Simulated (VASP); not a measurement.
Runs of VASP 6.6.1 on GdO. The structure is cubic, space group F-43m (No. 216). The conventional cell has a = 5.400 Å, b = 5.400 Å, c = 5.400 Å, α = 90.00°, β = 90.00°, γ = 90.00°. Around Gd (site symmetry -43m) lie 4 O at 2.34 Å. Around O (site symmetry -43m) lie 4 Gd at 2.34 Å. 

| task | level | cell | k mesh | cutoff (eV) | smearing | k mesh for the DOS | occupations for the DOS | ladder | by perturbation theory | gap on the mesh (eV) | pressure (GPa) | moment (μB) |
| --- | --- | --- | --- | --- | --- | --- | --- | --- | --- | --- | --- | --- |
| electric field gradients | PBE | as given | 9 × 9 × 9 | 520 | gaussian 0.02 eV | - | - | - | - | none | -0.6 | 7.59 |
| density of states | PBE | as given | 9 × 9 × 9 | 520 | gaussian 0.02 eV | 14 × 14 × 14 | tetrahedron | - | - | - | - | 7.59 |
| relaxation of cell and atoms | LDA | relaxed | 8 × 8 × 8 | 600 | fermi-dirac 0.05 eV | - | - | gaps | - | none | 0.0 | (a) |
| optical spectrum | PBE | as given | 9 × 9 × 9 | 520 | gaussian 0.02 eV | - | - | - | - | none | -0.6 | 7.59 |
| phonons | PBE | relaxed | 10 × 10 × 10 | 600 | fermi-dirac 0.05 eV | - | - | free | no | - | - | 7.57 |

Alike in all rows: potentials or basis VASP PAW PBE potentials, release 64 (Gd, O); spin collinear, ferromagnetic start.

Q: Fill in the values left out.

A: (a) 7.01.

Caveats: spin-orbit coupling is left out, which moves the levels of the heavy elements; a cell with one magnetic atom can't hold antiferromagnetic order, which such compounds often take; without U or exact exchange the f levels are misplaced, which can close gaps and shift moments and volumes; the PAW data sets were made with another functional, which shifts forces and pressure a little (some runs).

A k mesh can miss the band edges, and the runs leave out spin-orbit coupling on Gd.

A gap of «none» marks a metal or a gap under the smearing width.

Not every run made on this cell is shown here.

Run times: 5 timed runs behind this took 2.4 to 19 min of wall time each (median 4.5 min), on 1 to 2 MPI ranks of various Intel Xeon processors. Of these: LDA cell relaxation (2 atoms), 4.5 min on one MPI rank; PBE phonon run, 19 min on 2 MPI ranks. Launch command of the longest: `mpirun -np 2 vasp_std > vasp.out`. The times give a sense of scale, and aren't a controlled comparison. The hosts were shared with other jobs, which can slow a run.
